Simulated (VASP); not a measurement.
# GdMg (Pm-3m) in VASP: single point with LDA

Aim: the single point of GdMg with LDA.

Everything below comes from runs of VASP 6.6.1. Logs are shortened: lines on timing, memory, paths and dates and some standing lists are left out, and cuts for length are marked.

### Step 1. The cell of the first run

Symmetry: Pm-3m, No. 221, cubic system. Conventional cell: a = 3.824 Å, b = 3.824 Å, c = 3.824 Å, α = 90.00°, β = 90.00°, γ = 90.00°. Within 4.4 Å of Gd (site symmetry m-3m) lie 8 Mg at 3.31 Å and 6 Gd at 3.82 Å. Within 4.4 Å of Mg (site symmetry m-3m) lie 8 Gd at 3.31 Å and 6 Mg at 3.82 Å.

### Step 2. Single point, LDA, collinear spin, antiferromagnetic start

INCAR

```
SYSTEM = GdMg
PREC = Accurate
ENCUT = 520
EDIFF = 1E-7
ISMEAR = -1
SIGMA = 0.1
LREAL = .False.
LASPH = .True.
NELM = 150
ALGO = Normal
ISIF = 2
LWAVE = .False.
LCHARG = .False.
ISPIN = 2
MAGMOM = 7.1 -7.1 0 0
LORBIT = 11
LMAXMIX = 6
GGA = CA
NBANDS = 32
```

KPOINTS

```
Automatic mesh
0
Gamma
  7 7 4
  0 0 0
```

POSCAR

```
GdMg
1.0
    3.8240000000      0.0000000000      0.0000000000
    0.0000000000      3.8240000000      0.0000000000
    0.0000000000      0.0000000000      7.6480000000
Gd Mg
2 2
Direct
    0.0000000000      0.0000000000      0.0000000000
    0.0000000000      0.0000000000      0.5000000000
    0.5000000000      0.5000000000      0.2500000000
    0.5000000000      0.5000000000      0.7500000000
```

Potentials or basis: VASP PAW PBE potentials, release 64 (Gd, Mg).

On the command line:

```
> cat potpaw_PBE.64/Gd/POTCAR potpaw_PBE.64/Mg/POTCAR > POTCAR
> mpirun -np 1 vasp_std > vasp.out
```

OUTCAR:

```text
SYSTEM = GdMg
   PREC = Accurate
   ENCUT = 520
   EDIFF = 1E-7
   ISMEAR = -1
   LREAL = .False.
   LASPH = .True.
   NELM = 150
   ISIF = 2
   ISPIN = 2
   LORBIT = 11
   GGA = CA

 ion  position               nearest neighbor table
   1  0.000  0.000  0.000-   3 3.31   4 3.31   3 3.31   4 3.31   3 3.31   4 3.31   3 3.31   4 3.31

   2  0.000  0.000  0.500-   3 3.31   4 3.31   3 3.31   4 3.31   3 3.31   4 3.31   3 3.31   4 3.31

   3  0.500  0.500  0.250-   1 3.31   2 3.31   1 3.31   2 3.31   1 3.31   2 3.31   1 3.31   2 3.31

   4  0.500  0.500  0.750-   1 3.31   2 3.31   1 3.31   2 3.31   1 3.31   2 3.31   1 3.31   2 3.31

  LATTYP: Found a simple tetragonal cell.
 ALAT       =     3.8240000000
 C/A-ratio  =     2.0000000000

  Lattice vectors:

 A1 = (   3.8240000000,   0.0000000000,   0.0000000000)
 A2 = (   0.0000000000,   3.8240000000,   0.0000000000)
 A3 = (   0.0000000000,   0.0000000000,   7.6480000000)

Analysis of symmetry for initial positions (statically):
=====================================================================
 Subroutine PRICEL returns following result:

  LATTYP: Found a simple cubic cell.
 ALAT       =     3.8240000000
[... 12 lines left out ...]
 Subroutine GETGRP returns: Found 16 space group operations
 (whereof 16 operations were pure point group operations)
 out of a pool of 16 trial point group operations.

The static configuration has the point symmetry D_4h.

Analysis of symmetry for dynamics (positions and initial velocities):
=====================================================================
 Subroutine PRICEL returns following result:

  LATTYP: Found a simple cubic cell.
 ALAT       =     3.8240000000
[... 12 lines left out ...]
 Subroutine GETGRP returns: Found 16 space group operations
 (whereof 16 operations were pure point group operations)
 out of a pool of 16 trial point group operations.

The dynamic configuration has the point symmetry D_4h.

Analysis of structural, dynamic, and magnetic symmetry:
=====================================================================
 Subroutine PRICEL returns following result:

  LATTYP: Found a simple cubic cell.
 ALAT       =     3.8240000000
[... 12 lines left out ...]
 Subroutine GETGRP returns: Found 16 space group operations
 (whereof 16 operations were pure point group operations)
 out of a pool of 16 trial point group operations.

The overall configuration has the point symmetry D_4h.

 Subroutine INISYM returns: Found 16 space group operations
 (whereof 16 operations are pure point group operations),
[... 124 lines left out ...]
   IVDW    =     0    specifies the selected vdW correction
   LEPSILON=     F    determine dielectric tensor
   LRPA    =     F    only Hartree local field effects (RPA)
 spin polarized calculation
  energy-cutoff  :      520.00
  volume of cell :      111.84
 maximum number of plane-waves:      3034
   NGX = 15   NGY = 15   NGZ = 29

 number of electron      40.0000011 magnetization      -0.0000000

 number of electron      40.0000011 magnetization       0.0000000

 Free energy of the ion-electron system (eV)
  ---------------------------------------------------
  ext. energy  EPLUGINS =         0.00000000
  ---------------------------------------------------
  free energy    TOTEN  =       -27.28651270 eV

  energy without entropy =      -27.06544892  energy(sigma->0) =      -27.17598081

 E-fermi :   2.4555     XC(G=0):  -9.6142

 val. band max:        2.4523037094   @ k =   0.2857   0.1429   0.2500
 cond. band min:       2.4602823456   @ k =   0.2857   0.1429   0.0000
 fundamental gap:      0.0079786362
 Fermi energy:         2.4555121353

 spin component 1

 k-point     1 :       0.0000    0.0000    0.0000
  band No.  band energies     occupation
      1     -42.2568      1.00000
      2     -39.3880      1.00000
      3     -19.8901      1.00000
      4     -19.7583      1.00000
      5     -19.7583      1.00000
      6     -17.7785      1.00000
[... 829 lines left out ...]
     31       4.1000      0.00000
     32       4.7714      0.00000

 [... further k-points ...]

 spin component 2

 k-point     1 :       0.0000    0.0000    0.0000
  band No.  band energies     occupation
      1     -42.2568      1.00000
      2     -39.3880      1.00000
      3     -19.8901      1.00000
      4     -19.7583      1.00000
      5     -19.7583      1.00000
      6     -17.7785      1.00000
[... 829 lines left out ...]
     31       4.1000      0.00000
     32       4.7714      0.00000

 [... further k-points ...]

------------------------ aborting loop because EDIFF is reached ----------------------------------------

  FORCE on cell =-STRESS in cart. coord.  units (eV):
  Direction    XX          YY          ZZ          XY          YZ          ZX
  --------------------------------------------------------------------------------------
  -------------------------------------------------------------------------------------
  Total       -1.8587235     -1.8587235     -1.7545134      0.0000000      0.0000000      0.0000000
  in kB      -26.6281952    -26.6281952    -25.1352742      0.0000000      0.0000000      0.0000000
  external PRESSURE =     -26.1305549 kB  Pullay stress =       0.0000000 kB

 VOLUME and BASIS-vectors are now :
 -----------------------------------------------------------------------------
  energy-cutoff  :      520.00
  volume of cell :      111.84
      direct lattice vectors                 reciprocal lattice vectors
     3.824000000  0.000000000  0.000000000     0.261506276  0.000000000  0.000000000
     0.000000000  3.824000000  0.000000000     0.000000000  0.261506276  0.000000000
     0.000000000  0.000000000  7.648000000     0.000000000  0.000000000  0.130753138

 POSITION                                       TOTAL-FORCE (eV/Angst)
 -----------------------------------------------------------------------------------
      0.00000      0.00000      0.00000         0.000000     -0.000000      0.000000
      0.00000      0.00000      3.82400         0.000000     -0.000000      0.000000
      1.91200      1.91200      1.91200        -0.000000      0.000000     -0.000000
      1.91200      1.91200      5.73600         0.000000      0.000000      0.000000
 -----------------------------------------------------------------------------------
    total drift:                               -0.000000     -0.000000      0.000000

  FREE ENERGIE OF THE ION-ELECTRON SYSTEM (eV)
  ---------------------------------------------------
  free  energy   TOTEN  =       -27.2865127014 eV

  energy  without entropy=      -27.0654489239  energy(sigma->0) =      -27.17598081

 total charge

# of ion       s       p       d       f       tot
--------------------------------------------------
    1        2.051   5.543   0.532   7.068  15.193
    2        2.051   5.543   0.532   7.068  15.193
    3        0.242   0.132   0.011   0.000   0.385
    4        0.242   0.132   0.011   0.000   0.385
--------------------------------------------------
tot          4.587  11.349   1.084  14.136  31.156

 magnetization (x)

# of ion       s       p       d       f       tot
--------------------------------------------------
    1        0.005  -0.051   0.156   6.713   6.824
    2       -0.005   0.051  -0.156  -6.713  -6.824
    3        0.000   0.000   0.000   0.000   0.000
    4        0.000   0.000   0.000   0.000   0.000
--------------------------------------------------
tot          0.000   0.000   0.000   0.000   0.000
```

OSZICAR:

```text
N       E                     dE             d eps       ncg     rms          rms(c)
DAV:   1     0.298270484788E+03    0.29827E+03   -0.13170E+04  5288   0.557E+03
[... 34 lines left out ...]
DAV:  36    -0.272865157008E+02    0.40542E-04   -0.44937E-05  5688   0.156E-01    0.103E-01
DAV:  37    -0.272865153215E+02    0.37930E-06   -0.10773E-05  7624   0.253E-02    0.945E-02
DAV:  38    -0.272865138753E+02    0.14462E-05   -0.79533E-07  6016   0.171E-02    0.810E-02
DAV:  39    -0.272865130892E+02    0.78614E-06   -0.56416E-07  5176   0.119E-02    0.703E-02
DAV:  40    -0.272865128820E+02    0.20713E-06   -0.12389E-07  3120   0.702E-03    0.594E-02
DAV:  41    -0.272865127761E+02    0.10590E-06   -0.21413E-07  3624   0.400E-03    0.508E-02
DAV:  42    -0.272865127014E+02    0.74688E-07   -0.18699E-07  3368   0.550E-03
   1 F= -.27286513E+02 E0= -.27175981E+02  d E =-.221064E+00  mag=    -0.0000
```

stdout:

```text
POSCAR found type information on POSCAR GdMg
 POSCAR found :  2 types and       4 ions
 scaLAPACK will be used
 -----------------------------------------------------------------------------
|                                                                             |
|                                                                             |
|     You enforced a specific xc type in the INCAR file but a different       |
|     I HOPE YOU KNOW WHAT YOU ARE DOING!                                     |
|                                                                             |
 -----------------------------------------------------------------------------

 LDA part: xc-table for (Slater(with rela. corr.)+CA(PZ))
 , standard interpolation
 POSCAR, INCAR and KPOINTS ok, starting setup
 FFT: planning ... GRIDC
 FFT: planning ... GRID_SOFT
 FFT: planning ... GRID
 WAVECAR not read
 entering main loop
```

It took 16 min on 1 thread of AMD EPYC 7R43 (Zen 3), shared host; peak memory 0.27 GiB.

Results:

| Quantity | Value |
| --- | --- |
| Free energy | -27.2865 eV |
| Pressure | -2.6 GPa |
| Band gap on the k mesh | zero (filled and empty bands overlap) |
| Net moment | 0.00 μB per cell |
| Site moments | Gd +6.82, -6.82; Mg +0.00 μB |
| Valence electrons inside the program's atomic spheres | Gd 15.19; Mg 0.39 |

Stress tensor (GPa, compression positive):
```
-2.66  0.00  0.00
 0.00 -2.66  0.00
 0.00  0.00 -2.51
```

Levels at points of the mesh, in eV from the Fermi level:
Spin up:
```
           k point  band 16  band 17  band 18  band 19  band 20  band 21  band 22  band 23  band 24  band 25
(0.00, 0.00, 0.00)    -4.26    -2.89    -2.51    -0.38    -0.25     0.41     0.45     0.48     0.48     0.53
(0.00, 0.00, 0.50)    -4.26    -4.26    -0.67    -0.45    -0.27     0.40     0.45     0.47     0.47     0.50
```
Spin down:
| k point | band 18 | band 19 | band 20 | band 21 | band 22 | band 23 |
| --- | --- | --- | --- | --- | --- | --- |
| (0.00, 0.00, 0.00) | -2.51 | -0.38 | -0.25 | 0.41 | 0.45 | 0.48 |
| (0.00, 0.00, 0.50) | -0.67 | -0.45 | -0.27 | 0.40 | 0.45 | 0.47 |

Caveat: the PAW data sets were made with another functional, which shifts forces and pressure a little; spin-orbit coupling is left out, which moves the levels of the heavy elements; semilocal functionals describe open f shells poorly, which spoils levels, moments and volumes. The state reached can hang on the start; a lower one may exist.
